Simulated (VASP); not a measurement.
A run of VASP 6.6.1:

The input INCAR:

```
PREC = Accurate
ENCUT = 600
EDIFF = 1E-6
ISMEAR = 0
SIGMA = 0.02
LREAL = False
LASPH = True
NELM = 100
ALGO = Normal
ISIF = 3
LWAVE = False
LCHARG = False
GGA = PS
IBRION = 2
NSW = 60
EDIFFG = -0.01
KPAR = 2
```

Contents of KPOINTS:

```
regular mesh
0
Gamma
  6 6 4
```

Contents of POSCAR:

```
BiBrO
1.0
    3.9160000000      0.0000000000      0.0000000000
    0.0000000000      3.9160000000      0.0000000000
    0.0000000000      0.0000000000      8.0770000000
Bi Br O
2 2 2
Direct
    0.5000000000      0.0000000000      0.8460000000
    0.0000000000      0.5000000000      0.1540000000
    0.5000000000      0.0000000000      0.3470000000
    0.0000000000      0.5000000000      0.6530000000
    0.5000000000      0.5000000000      0.0000000000
    0.0000000000      0.0000000000      0.0000000000
```

Potentials or basis: VASP PAW PBE potentials, release 64 (Bi_d, Br, O).

Command:

```console
$ cat potpaw_PBE.64/Bi_d/POTCAR potpaw_PBE.64/Br/POTCAR potpaw_PBE.64/O/POTCAR > POTCAR
$ mpirun -np 2 vasp_std > vasp.out
```

Hardware: 2 MPI ranks on Intel(R) Xeon(R) Platinum 8488C (Sapphire Rapids), with other jobs on the host.

Problem. How long does it take, and how much memory?

Solution. Run time: 6.9 min on 2 MPI ranks on Intel(R) Xeon(R) Platinum 8488C (Sapphire Rapids) (shared host), peak memory 0.35 GiB a rank. Counts: scf iterations 108, k points 30, ion steps 15.
